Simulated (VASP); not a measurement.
# CaPbF6 (Fm-3m) in VASP: further runs, part 2 of 2

VASP 6.6.1.

**3. Single point, PBEsol**

This run uses another cell than the first one, of 20.00 Å³/atom, 1.051 times its volume.

The input, INCAR:

```
SYSTEM = CaPbF6
ALGO = Normal
EDIFF = 1E-6
ENCUT = 600
GGA = PS
GGA_COMPAT = .False.
ISIF = 2
ISMEAR = 0
LASPH = .True.
LCHARG = .True.
LELF = .True.
LREAL = .False.
LVHAR = .True.
LWAVE = .False.
NBANDS = 43
NELM = 120
PREC = Accurate
SIGMA = 0.01
```

The input, KPOINTS:

```
k-points
0
Gamma
  4 4 4
  0 0 0
```

The input, POSCAR:

```
CaPbF6
1.0
    0.0000000000      4.3090997149      4.3090997149
    4.3090997149      0.0000000000      4.3090997149
    4.3090997149      4.3090997149      0.0000000000
Ca Pb F
1 1 6
Direct
    0.5000000000      0.5000000000      0.5000000000
    0.0000000000      0.0000000000      0.0000000000
    0.7593953701      0.2406046275      0.2406046275
    0.2406046275      0.7593953701      0.2406046275
    0.2406046299      0.7593953725      0.7593953725
    0.7593953725      0.2406046299      0.7593953725
    0.2406046275      0.2406046275      0.7593953701
    0.7593953725      0.7593953725      0.2406046299
```

Potentials or basis: VASP PAW PBE potentials, release 64 (Ca_sv, Pb_d, F).

The run is started by

```bash
$ cat potpaw_PBE.64/Ca_sv/POTCAR potpaw_PBE.64/Pb_d/POTCAR potpaw_PBE.64/F/POTCAR > POTCAR
$ mpirun -np 1 vasp_std > vasp.out
```

OUTCAR:

```text
SYSTEM = CaPbF6
   EDIFF = 1E-6
   ENCUT = 600
   GGA = PS
   ISIF = 2
   ISMEAR = 0
   LASPH = .True.
   LREAL = .False.
   NELM = 120
   PREC = Accurate

 ion  position               nearest neighbor table
   1  0.500  0.500  0.500-   3 2.24   4 2.24   5 2.24   6 2.24   7 2.24   8 2.24
   2  0.000  0.000  0.000-   3 2.07   4 2.07   5 2.07   6 2.07   7 2.07   8 2.07
   3  0.759  0.241  0.241-   2 2.07   1 2.24
   4  0.241  0.759  0.241-   2 2.07   1 2.24
   5  0.241  0.759  0.759-   2 2.07   1 2.24
   6  0.759  0.241  0.759-   2 2.07   1 2.24
   7  0.241  0.241  0.759-   2 2.07   1 2.24
   8  0.759  0.759  0.241-   2 2.07   1 2.24

  LATTYP: Found a face centered cubic cell.
 ALAT       =     8.6181994298

  Lattice vectors:

 A1 = (   0.0000000000,   4.3090997149,   4.3090997149)
 A2 = (   4.3090997149,   0.0000000000,   4.3090997149)
 A3 = (   4.3090997149,   4.3090997149,   0.0000000000)

Analysis of symmetry for initial positions (statically):
=====================================================================
 Subroutine PRICEL returns:
 Original cell was already a primitive cell.

 Routine SETGRP: Setting up the symmetry group for a
 face centered cubic supercell.

 Subroutine GETGRP returns: Found 48 space group operations
 (whereof 48 operations were pure point group operations)
 out of a pool of 48 trial point group operations.

The static configuration has the point symmetry O_h .

Analysis of symmetry for dynamics (positions and initial velocities):
=====================================================================
 Subroutine PRICEL returns:
 Original cell was already a primitive cell.

 Routine SETGRP: Setting up the symmetry group for a
 face centered cubic supercell.

 Subroutine GETGRP returns: Found 48 space group operations
 (whereof 48 operations were pure point group operations)
 out of a pool of 48 trial point group operations.

The dynamic configuration has the point symmetry O_h .

 Subroutine INISYM returns: Found 48 space group operations
 (whereof 48 operations are pure point group operations),
 and found     1 'primitive' translations

----------------------------------------------------------------------------------------

                                     Primitive cell

  volume of cell :     160.0257

  direct lattice vectors                    reciprocal lattice vectors
     0.000000000  4.309099715  4.309099715    -0.116033518  0.116033518  0.116033518
     4.309099715  0.000000000  4.309099715     0.116033518 -0.116033518  0.116033518
     4.309099715  4.309099715  0.000000000     0.116033518  0.116033518 -0.116033518

  length of vectors
     6.093987258  6.093987258  6.093987258     0.200975949  0.200975949  0.200975949

  position of ions in fractional coordinates (direct lattice)
     0.500000000  0.500000000  0.500000000
     0.000000000  0.000000000  0.000000000
     0.759395370  0.240604627  0.240604627
     0.240604627  0.759395370  0.240604627
     0.240604630  0.759395373  0.759395373
     0.759395373  0.240604630  0.759395373
     0.240604627  0.240604627  0.759395370
     0.759395373  0.759395373  0.240604630

  ion indices of the primitive-cell ions
   primitive index   ion index
[... 39 lines left out ...]
  0.500000  0.000000  0.000000      4.000000
  0.250000  0.250000  0.000000      6.000000
  0.500000  0.250000  0.000000     24.000000
 -0.250000  0.250000  0.000000     12.000000
  0.500000  0.500000  0.000000      3.000000
 -0.250000  0.500000  0.250000      6.000000
   k-points           NKPTS =      8   k-points in BZ     NKDIM =      8   number of bands    NBANDS=     43
   number of dos      NEDOS =    301   number of ions     NIONS =      8
   total plane-waves  NPLWV = 125000
   dimension x,y,z NGX =    50 NGY =   50 NGZ =   50
   dimension x,y,z NGXF=   100 NGYF=  100 NGZF=  100
   ions per type =               1   1   6
   NGX,Y,Z   is equivalent  to a cutoff of  13.64, 13.64, 13.64 a.u.
   NGXF,Y,Z  is equivalent  to a cutoff of  27.28, 27.28, 27.28 a.u.
 SYSTEM =  CaPbF6
   PREC   = accura    normal or accurate (medium, high low for compatibility)
   ISTART =      0    job   : 0-new  1-cont  2-samecut
   ICHARG =      2    charge: 1-file 2-atom 10-const
   ISPIN  =      1    spin polarized calculation?
   LNONCOLLINEAR =      F non collinear calculations
   LSORBIT =      F    spin-orbit coupling
   LASPH  =      T    aspherical Exc in radial PAW
   ENCUT  =  600.0 eV  44.10 Ry    6.64 a.u.  12.17 12.17 12.17*2*pi/ulx,y,z
   NELM   =    120;   NELMIN=  2; NELMDL= -5     # of ELM steps
   EDIFF  = 0.1E-05   stopping-criterion for ELM
   LREAL  =      F    real-space projection
   EDIFFG = 0.1E-04   stopping-criterion for IOM
   NSW    =      0    number of steps for IOM
   IBRION =     -1    ionic relax: 0-MD 1-quasi-New 2-CG
   NFREE  =      0    steps in history (QN), initial steepest desc. (CG)
   ISIF   =      2    stress and relaxation
   ISYM   =      2    0-nonsym 1-usesym 2-fastsym
   POTIM  = 0.5000    time-step for ionic-motion
   TEBEG  =    0.0;   TEEND  =   0.0 temperature during run
   PSTRESS=    0.0 pullay stress
   NELECT =      66.0000    total number of electrons
   NUPDOWN=      -1.0000    fix difference up-down
   EMIN   =  10.00;   EMAX   =-10.00  energy-range for DOS
   EFERMI =   0.00;   METHOD = LEGACY
   ISMEAR =     0;   SIGMA  =   0.01  broadening in eV -4-tet -1-fermi 0-gaus
   EFERMI_NEDOS =   21; number of points for ismear=-14 and -15
   IALGO  =     38    algorithm
   IMIX   =      4    mixing-type and parameters
     AMIX     =   0.40;   BMIX     =  1.00
     AMIX_MAG =   1.60;   BMIX_MAG =  1.00
  volume/ion in A,a.u.               =      20.00       134.99
  Fermi-wavevector in a.u.,A,eV,Ry     =   1.218596  2.302812 20.204314  1.484975
  Thomas-Fermi vector in A             =   2.353877
   LORBIT       =      0    0 simple, 1 ext, 2 COOP (PROOUT), +10 PAW based schemes
   GGA     = PS    functional components
   LHFCALC =     F    Hartree Fock is set to
   AEXX    =    0.0000 exact exchange contribution
   IVDW    =     0    specifies the selected vdW correction
   LEPSILON=     F    determine dielectric tensor
   LRPA    =     F    only Hartree local field effects (RPA)
 non-spin polarized calculation
 Gauss-broadening in eV      SIGMA  =   0.01
  energy-cutoff  :      600.00
  volume of cell :      160.03
 maximum number of plane-waves:      5360
 NGX is ok and might be reduce to    50
   NGX = 25   NGY = 25   NGZ = 25

 number of electron      66.0000012 magnetization

 Free energy of the ion-electron system (eV)
  ---------------------------------------------------
  ext. energy  EPLUGINS =         0.00000000
  ---------------------------------------------------
  free energy    TOTEN  =       -39.28830071 eV

  energy without entropy =      -39.28830071  energy(sigma->0) =      -39.28830071

 E-fermi :  -3.6305     XC(G=0):  -7.5660

 val. band max:       -3.7405164370   @ k =   0.0000   0.0000   0.0000
 cond. band min:      -0.0808871564   @ k =   0.0000   0.0000   0.0000
 fundamental gap:      3.6596292806
 Fermi energy:        -3.6304755913

 k-point     1 :       0.0000    0.0000    0.0000
  band No.  band energies     occupation
      1     -39.2079      2.00000
      2     -23.7413      2.00000
      3     -23.5598      2.00000
      4     -23.5598      2.00000
      5     -23.4938      2.00000
      6     -23.4938      2.00000
[... 357 lines left out ...]
     42       8.1244      0.00000
     43       8.5630      0.00000

------------------------ aborting loop because EDIFF is reached ----------------------------------------

  FORCE on cell =-STRESS in cart. coord.  units (eV):
  Direction    XX          YY          ZZ          XY          YZ          ZX
  --------------------------------------------------------------------------------------
  -------------------------------------------------------------------------------------
  Total        0.1332879      0.1332879      0.1332879      0.0000000      0.0000000     -0.0000000
  in kB        1.3344789      1.3344789      1.3344789      0.0000000      0.0000000     -0.0000000
  external PRESSURE =       1.3344789 kB  Pullay stress =       0.0000000 kB

 VOLUME and BASIS-vectors are now :
 -----------------------------------------------------------------------------
  energy-cutoff  :      600.00
  volume of cell :      160.03
      direct lattice vectors                 reciprocal lattice vectors
     0.000000000  4.309099715  4.309099715    -0.116033518  0.116033518  0.116033518
     4.309099715  0.000000000  4.309099715     0.116033518 -0.116033518  0.116033518
     4.309099715  4.309099715  0.000000000     0.116033518  0.116033518 -0.116033518

 POSITION                                       TOTAL-FORCE (eV/Angst)
 -----------------------------------------------------------------------------------
      4.30910      4.30910      4.30910        -0.000000      0.000000     -0.000000
      0.00000      0.00000      0.00000        -0.000000      0.000000     -0.000000
      2.07358      4.30910      4.30910         0.026955      0.000000      0.000000
      4.30910      2.07358      4.30910        -0.000000      0.026955      0.000000
      6.54462      4.30910      4.30910        -0.026955      0.000000      0.000000
      4.30910      6.54462      4.30910        -0.000000     -0.026955      0.000000
      4.30910      4.30910      2.07358        -0.000000      0.000000      0.026955
      4.30910      4.30910      6.54462        -0.000000      0.000000     -0.026955
 -----------------------------------------------------------------------------------
    total drift:                                0.000000      0.000000     -0.000000

  FREE ENERGIE OF THE ION-ELECTRON SYSTEM (eV)
  ---------------------------------------------------
  free  energy   TOTEN  =       -39.2883007107 eV

  energy  without entropy=      -39.2883007107  energy(sigma->0) =      -39.28830071
```

It took 97 s on 1 thread of Intel Xeon Platinum 8259CL at 2.50GHz (Skylake/Cascade Lake), shared host; peak memory 0.37 GiB.

What came out:

| Item | Value |
| --- | --- |
| Free energy | -39.2883 eV |
| Pressure | 0.1 GPa |
| Largest force | 0.027 eV/Å |
| Band gap on the k mesh | 3.66 eV, direct |

Forces in eV/Å, atoms in the order of the input:
```
Ca   0.000  0.000  0.000
Pb   0.000  0.000  0.000
F    0.027  0.000  0.000
F    0.000  0.027  0.000
F   -0.027  0.000  0.000
F    0.000 -0.027  0.000
F    0.000  0.000  0.027
F    0.000  0.000 -0.027
```

Caveat: the PAW data sets were made with another functional, which shifts forces and pressure a little; spin-orbit coupling is left out, which moves the levels of the heavy elements.
